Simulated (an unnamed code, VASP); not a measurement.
# Nb (bcc): VASP beside the unnamed code, part 2 of 2

One calculation is typed for both programs; each brings its own data sets. How far apart do they land? The cell is taken from a series of runs on this material, whose earlier steps may have relaxed, scaled, displaced or heated it; both programs get it as it stands.

VASP 6.6.1 and the unnamed code.

So far. Step 2 (VASP: single point, B3LYP): The run ends at a pressure of 9.35 GPa.

### Step 3. The unnamed code: single point, B3LYP

Level of this step: the unnamed code beside VASP: Kohn-Sham DFT, plane waves, B3LYP (unnamed code).

The unnamed code runs on its default PAW (the set named soft_2) files.

The same cell, functional (in two slightly different forms), mesh and smearing now go to the unnamed code.

Input file input.yaml:

```yaml
crystal:
  lattice:
    - [-1.635393362, 1.635393362, 1.635393362]
    - [1.635393362, -1.635393362, 1.635393362]
    - [1.635393362, 1.635393362, -1.635393362]
  atoms:
    - { symbol: Nb, position: [0.0, 0.0, 0.0] }
basis:
  ecutwfc: 420
  xc_grid: 2
hamiltonian:
  xc: b3lyp
kpoints:
  mp_grid: { grid: [10, 10, 10] }
scf:
  occupations: { method: fermi_dirac, width: 0.05 }
  max_iter: 150
output:
  forces: true
  stress: true
checkpoint:
  write: "../Nb.b3lyp.run"
  compress: false
  write_wavefunctions: false
  write_every: 100000
```

On the command line:

```
$ dft run input.yaml --threads 8 --pin off --max-ram 13189MiB --backend cpu --events-out ev --progress --plain --runs-dir out
```

Numbers of over 12 decimals in the logs are rounded to 6 here.

The log of the run:

```text
Warning: output.stress: scf.convergence.dr2_threshold = 1e-7 eV (the SCF's general default) is looser than the 1e-10 eV advised for a printed stress (1e-10 eV for each atom of the cell: 1). What an SCF threshold leaves in a stress goes as its square root, and in the free energy as the threshold itself, and one threshold admits the most on a small cell: [figures from the program's tests cut] Set scf.convergence.dr2_threshold to 1e-10 eV or tighter. The threshold is an SCF's pass mark: one that does not reach it within its budget of iterations ends unconverged, or closes short of it on a stop that the run arms, and scf.convergence.dr2_threshold's page says what that costs each kind of run
Warning: output.stress: scf.exx.energy_threshold = 1e-6 eV is looser than the 1e-8 eV advised for a stress under a hybrid functional (1e-8 eV for each atom of the cell: 1). Every SCF of the exchange loop can meet its threshold on dr2 while the loop round them stops early: no threshold on dr2 bounds what that leaves in the stress. Set scf.exx.energy_threshold to 1e-8 eV or tighter. The threshold is the loop's pass mark: a loop that does not reach it within its budget of cycles ends unconverged, and scf.exx.energy_threshold's page has the law
Engine: dft, x86_64-unknown-linux-gnu
Pseudopotentials: kind: paw
Pseudopotential: Nb, paw, valence charge 13, recommended cutoff 420 eV (normal), Nb.paw
Functional definition: B3LYP
  parameter a0 = 0.2
  parameter ax = 0.72
  parameter ac = 0.81
  exchange = (1 - a0 - ax)*slater_x + ax*b88_x + a0*exact_x
  correlation = (1 - ac)*vwn_rpa_c + ac*lyp_c
Crystal: 1 atoms, lattice volume = 17.496 Å³
Basis set: ecut = 420 eV, 321 PW (Γ), exchange–correlation on 40×40×40 points (8 copies of the dense FFT grid, shifted against one another)
Bands: 11, of which v1, the nominal top of the filled ones, is band 7 counted from 1 (6 counted from 0)
Symmetry: 48 space group operations
Space group: Im-3m (ITA 229), of the structure as read, at distance tolerance 2.6e-5 Å
k-points: 47 of 1000
Non-local potential: Nb, projectors of the file, l = 0: 3, l = 1: 2, l = 2: 2, l = 3: 1
PAW form: soft (Blöchl's): semilocal exchange-correlation on the pseudo side does not see the compensation charge
PAW frozen core: Nb, regenerated for the run's functional, and the local potential with it (the file was generated under x = pbe(κ = 0.804, μ = 0.219515), c = pbe(β = 0.066725))
PAW one-centre angular grid: Nb, 590 points (default); XC on 64 Gauss nodes
Initial density: superposition of atomic densities (neutral atoms: chi_scale 0, normalization atom), corrected by the library's trained network
Initial wavefunctions: pseudopotential atomic-orbital guess
Functional: x = 0.1 slater + 0.9 b88, c = 0.19 vwn_rpa + 0.81 lyp, warm-up for x = 0.08 slater + 0.72 b88 + 0.2 exact, c = 0.19 vwn_rpa + 0.81 lyp
SCF iter   1: F=—  HF=-4561.635837 eV  |F-HF|=—  |Δ(HF+E_count)|=         —  Δρ=7.34e-3  dr2=1.05e-2  ethr=1.77e-3  ⟨swp⟩=6.9  Hψ=2064  notcnv=0
preconditioner: auto → none  [metal: Δε(μ)=0.024 eV  Ē_g=7.759 eV  σ=0.050 eV  W_gap=0.12  n_scr=0 (ndim 8)  ℏωp=19.9 eV  f_vac=0.000  D(μ)=2.17/eV (n_scr^D=42)]
iter 2 solved again at ethr=3.01e-6 eV; its pass at ethr=8.05e-5 eV (dr2=3.91e-4 eV) is discarded
SCF iter   2: F=—  HF=-4561.632853 eV  |F-HF|=—  |Δ(HF+E_count)|=   2.98e-3  Δρ=2.32e-3  dr2=4.02e-4  ethr=3.01e-6  ⟨swp⟩=2.6  Hψ=2099  notcnv=0  defer=3
SCF iter   3: F=—  HF=-4561.633036 eV  |F-HF|=—  |Δ(HF+E_count)|=   1.82e-4  Δρ=1.01e-3  dr2=6.50e-5  ethr=3.01e-6  ⟨swp⟩=2.0  Hψ=841  notcnv=0  defer=2
SCF iter   4: F=—  HF=-4561.633088 eV  |F-HF|=—  |Δ(HF+E_count)|=   5.27e-5  Δρ=3.79e-5  dr2=1.17e-7  ethr=5.00e-7  ⟨swp⟩=3.0  Hψ=926  notcnv=0  defer=1
SCF iter   5: F=—  HF=-4561.633088 eV  |F-HF|=—  |Δ(HF+E_count)|=   7.21e-8  Δρ=6.35e-6  dr2=5.93e-9  ethr=9.03e-10  ⟨swp⟩=3.2  Hψ=1154  notcnv=0  defer=1
SCF iter   6: F=-4561.633088 eV  HF=-4561.633088 eV  |F-HF|=3.64e-12  |Δ(HF+E_count)|=  4.20e-10  Δρ=5.61e-7  dr2=3.78e-11  ethr=4.56e-11  ⟨swp⟩=3.0  Hψ=1072  notcnv=0
SCF 1 converged in 6 iterations: F = -4561.633088 eV  dr2 = 3.78e-11
  greatest PAW one-centre occupation: 0.998 electrons in one spin orbital (limit 2), on the Nb atom at site 0 (counted from 0), in its partial waves of l = 0
Initial density: handed on by an earlier stage of this run
Initial wavefunctions: those handed on with the density
Functional: x = 0.08 slater + 0.72 b88 + 0.2 exact, c = 0.19 vwn_rpa + 0.81 lyp
Frozen-core exchange: fock
iter 1 solved again at ethr=1.25e-4 eV; its pass at ethr=1.00e-1 eV (dr2=1.63e-2 eV) is discarded
SCF iter   1: F=—  HF=-4563.254197 eV  |F-HF|=—  |Δ(HF+E_count)|=         —  Δρ=9.01e-3  dr2=2.45e-2  ethr=1.25e-4  ⟨swp⟩=3.7  Hψ=2196  notcnv=0
preconditioner: auto → none  [metal: Δε(μ)=0.068 eV  Ē_g=9.193 eV  σ=0.050 eV  W_gap=0.31  n_scr=0 (ndim 8)  ℏωp=19.9 eV  f_vac=0.000  D(μ)=1.05/eV (n_scr^D=12)]
SCF iter   2: F=—  HF=-4563.246731 eV  |F-HF|=—  |Δ(HF+E_count)|=   7.47e-3  Δρ=1.89e-3  dr2=5.72e-3  ethr=1.25e-4  ⟨swp⟩=3.0  Hψ=1165  notcnv=0
[...]
SCF 2 converged in 6 iterations: F = -4563.246645 eV  dr2 = 5.04e-10
hybrid outer 1: dexx = +8.235e-3 eV, tail = 1.22e-2 eV
Frozen-core exchange: fock
[...]
preconditioner: auto → none  [insulator: Δε(μ)=0.150 eV  Ē_g=9.172 eV  σ=0.050 eV  W_gap=0.57  n_scr=0 (ndim 8)  ℏωp=19.9 eV  f_vac=0.000  D(μ)=0.48/eV (n_scr^D=0)]
[...]
SCF iter   4: F=-4563.259040 eV  HF=-4563.259040 eV  |F-HF|=1.95e-9  |Δ(HF+E_count)|=   1.89e-8  Δρ=5.31e-6  dr2=3.05e-9  ethr=5.59e-10  ⟨swp⟩=3.4  Hψ=1506  notcnv=0  defer=8
SCF 3 converged in 4 iterations: F = -4563.259040 eV  dr2 = 3.05e-9
  Residual-converged pass: ⟨swp⟩=3.0  Hψ=948  notcnv=0  max |occ|·‖R‖ = 2.4e-6 eV (tolerance 2.4e-6 eV)  dr2=3.14e-9  dr2_onsite=4.19e-10  max |Δocc| = 7.2e-12
hybrid outer 2: dexx = +2.693e-3 eV, tail = 3.18e-3 eV, Δε = 1.48e-1 eV (about 1.13e-1 eV left of the loop's levels)
Frozen-core exchange: fock
SCF iter   1: F=—  HF=-4563.262632 eV  |F-HF|=—  |Δ(HF+E_count)|=         —  Δρ=4.07e-4  dr2=8.72e-5  ethr=1.11e-4  ⟨swp⟩=2.1  Hψ=1040  notcnv=0
preconditioner: auto → none  [insulator: Δε(μ)=0.247 eV  Ē_g=9.173 eV  σ=0.050 eV  W_gap=0.84  n_scr=0 (ndim 8)  ℏωp=19.9 eV  f_vac=0.000  D(μ)=0.21/eV (n_scr^D=0)]
SCF iter   2: F=—  HF=-4563.262626 eV  |F-HF|=—  |Δ(HF+E_count)|=   5.80e-6  Δρ=8.20e-5  dr2=6.79e-5  ethr=1.51e-7  ⟨swp⟩=3.0  Hψ=918  notcnv=0
SCF iter   3: F=-4563.262942 eV  HF=-4563.262942 eV  |F-HF|=1.53e-7  |Δ(HF+E_count)|=   3.16e-4  Δρ=1.15e-4  dr2=3.64e-6  ethr=3.25e-9  ⟨swp⟩=3.8  Hψ=1204  notcnv=0  defer=1
SCF 4 stopped early in 3 iterations: F = -4563.262942 eV  dr2 = 3.64e-6
hybrid outer 3: dexx = +3.765e-4 eV, tail = 9.23e-4 eV, Δε = 1.92e-1 eV (about 1.53e-2 eV left of the loop's levels)
Frozen-core exchange: fock
SCF iter   1: F=—  HF=-4563.262835 eV  |F-HF|=—  |Δ(HF+E_count)|=         —  Δρ=3.87e-5  dr2=3.03e-6  ethr=2.86e-7  ⟨swp⟩=3.1  Hψ=1105  notcnv=0
preconditioner: auto → none  [insulator: Δε(μ)=0.287 eV  Ē_g=9.173 eV  σ=0.050 eV  W_gap=0.89  n_scr=0 (ndim 8)  ℏωp=19.9 eV  f_vac=0.000  D(μ)=0.15/eV (n_scr^D=0)]
SCF iter   2: F=—  HF=-4563.262959 eV  |F-HF|=—  |Δ(HF+E_count)|=   1.24e-4  Δρ=1.28e-5  dr2=3.99e-8  ethr=8.81e-10  ⟨swp⟩=3.1  Hψ=1088  notcnv=0  defer=2
SCF iter   3: F=—  HF=-4563.262959 eV  |F-HF|=—  |Δ(HF+E_count)|=   8.85e-9  Δρ=8.67e-7  dr2=1.51e-8  ethr=1.85e-10  ⟨swp⟩=3.0  Hψ=967  notcnv=0  defer=1
SCF iter   4: F=-4563.262959 eV  HF=-4563.262959 eV  |F-HF|=7.35e-10  |Δ(HF+E_count)|=   1.38e-7  Δρ=2.81e-6  dr2=1.61e-9  ethr=1.00e-12  ⟨swp⟩=4.0  Hψ=1310  notcnv=0
SCF 5 converged in 4 iterations: F = -4563.262959 eV  dr2 = 1.61e-9
  Residual-converged pass: ⟨swp⟩=1.9  Hψ=620  notcnv=0  max |occ|·‖R‖ = 2.4e-6 eV (tolerance 2.4e-6 eV)  dr2=1.61e-9  dr2_onsite=2.15e-11  max |Δocc| = 1.9e-13
hybrid outer 4: dexx = +9.246e-7 eV, tail = 7.59e-7 eV, Δε = 1.97e-2 eV (about 1.10e-3 eV left of the loop's levels)
Frozen-core exchange: fock
SCF iter   1: F=—  HF=-4563.262959 eV  |F-HF|=—  |Δ(HF+E_count)|=         —  Δρ=3.35e-6  dr2=1.70e-9  ethr=1.03e-9  ⟨swp⟩=4.6  Hψ=1288  notcnv=0
preconditioner: auto → none  [insulator: Δε(μ)=0.290 eV  Ē_g=9.173 eV  σ=0.050 eV  W_gap=0.90  n_scr=0 (ndim 8)  ℏωp=19.9 eV  f_vac=0.000  D(μ)=0.15/eV (n_scr^D=0)]
SCF iter   2: F=-4563.262959 eV  HF=-4563.262959 eV  |F-HF|=1.82e-12  |Δ(HF+E_count)|=  6.68e-10  Δρ=1.90e-7  dr2=2.09e-11  ethr=1.29e-11  ⟨swp⟩=3.0  Hψ=927  notcnv=0
SCF 6 converged in 2 iterations: F = -4563.262959 eV  dr2 = 2.09e-11
  Residual-converged pass: ⟨swp⟩=2.0  Hψ=779  notcnv=0  max |occ|·‖R‖ = 2.4e-6 eV (tolerance 2.4e-6 eV)  dr2=2.11e-11  dr2_onsite=3.77e-13  max |Δocc| = 3.2e-14
hybrid outer 5: dexx = +9.258e-11 eV, tail = 4.25e-11 eV, Δε = 7.95e-5 eV (about 2.26e-5 eV left of the loop's levels), ΔF = 3.22e-30 eV/Å (tail inf)
hybrid SCF converged: 5 outer / 19 inner (+6 warm-up), last move |dexx| = 9.26e-11 eV, tail = 4.25e-11 eV
Stability not checked: this state was not tested for a lower state beside it, because the functional holds exact exchange (a hybrid, or Hartree-Fock), whose exchange loop this test does not read (fock_operator; see scf.lower_state_search)
Free energy (F): -4563.262959 eV
Frozen-core exchange: fock
Harris-Foulkes:  -4563.262959 eV  (|F-HF|=1.82e-12)
Internal energy: -4563.261128 eV  (E = F + TS)
E sigma→0 (E₀):  -4563.262043 eV
Entropy (-TS):   -0.001831 eV (-1.831 meV/atom)
Fermi energy:    18.609576 eV
--- Per-component energies (eV) ---
  E_band       = -79.970473
  E_kinetic    = 396.758258
  E_local      = -675.866252  (includes V_loc(G=0)·N_el)
  E_nonlocal   = 119.860232
  E_hartree    = 210.667807
  E_xc         = -143.217967
  E_vxc        = -172.938401  (∫ρ·V_xc dr)
  E_exx        = -33.167400  (= α·E_x^exact, valence–valence)
  E_paw        = -3084.235980  (= ΣΔE_a)
  E_vpaw       = -102.785150  (= ΣTr[D̂ρ^β])
  E_aug_tail   = 0.000008  (compensation charges beyond the density's cutoff)
  E_ewald      = -1353.836436
  E_core_change = -0.223400  (= ΣΔE_core)
  E_smearing   = -0.001831  (= −TS)
  E_closure    = 0.000000  (closes the sum)
  Σ components = -4563.262959   (vs F -4563.262959, Δ=0.00e0)
--- Forces (eV/Å), atoms counted from 1 ---
  atom   1  Nb     0.00000000     0.00000000     0.00000000
  max |Σ_I F_I| component: 3.22e-30 eV/Å
--- Stress (GPa, compression-positive) ---
        9.998109      -0.000000      -0.000000
       -0.000000       9.998109      -0.000000
        0.000000      -0.000000       9.998109
  P = ⅓ Tr σ = 9.9981 GPa (99.981 kbar)
--- Band table (eV; the first three rows and the last of 47) ---
  k-point 0: bands = ["-39.1972", "-13.2299", "-13.2299", "-13.2299", "11.6765", "19.3622", "19.3622", "19.3622", "22.9063"]
  k-point 1: bands = ["-39.1689", "-13.4003", "-13.2808", "-13.2318", "12.1403", "18.9147", "19.1626", "19.7904", "22.4926"]
  k-point 2: bands = ["-39.0939", "-13.8306", "-13.4102", "-13.2343", "13.2918", "17.7879", "18.4575", "21.0743", "22.1576"]
  k-point 46: bands = ["-38.6829", "-14.3232", "-14.3232", "-14.3232", "13.9532", "13.9532", "25.3303", "25.3303", "25.3303"]
  guard bands above this table: 2 of the run's 11 bands. The solve was not asked for them (output.publish_guard_bands: true or output.eigenvalues: true publishes all)
```

It took 7.9 s on 8 threads of Intel Xeon 6975P-C (Granite Rapids), shared host.

The run ends at a pressure of 10.00 GPa.

### Step 4. Differences

Known differences besides the potentials themselves: exact exchange at q = 0 is treated differently, which shows on coarse meshes; VASP keeps PBE cores, the unnamed code makes them for the functional; the cutoff is 420 eV in the unnamed code and 400 eV in VASP; VASP's log shows a relativistic correction to its local exchange, the unnamed code's none; VASP takes a coarser grid for exact exchange (PRECFOCK = Fast). Total energies have different zeros and are not compared.

The two programs side by side:

| quantity | unnamed code | VASP | difference |
| --- | --- | --- | --- |
| pressure (GPa) | 10.00 | 9.35 | +0.65 |

### Step 5. What came out

* difference in pressure (single point, B3LYP): 0.65 GPa

In words: The difference in pressure is 0.65 GPa (single point, B3LYP), within the 1 GPa picked in this series as the mark of a large difference. Such differences can come from data sets, numerical settings and the points named under the comparisons, not from the functional's error against experiment.

[Lines on the potential files, build, host, timing and source positions are cut from VASP's logs without a mark.]

[Logs are printed without paths, hosts, clocks, repeated set-up lines and the standing remarks that a program may print on its own settings, such as how far it seeks lower states.]

[Hosts, paths, dates, database ids (printed as entryN), source tags and the programs' standing remarks are cut or masked in the printed files.]

[VASP runs that did not converge can be left out without a line of their own.]
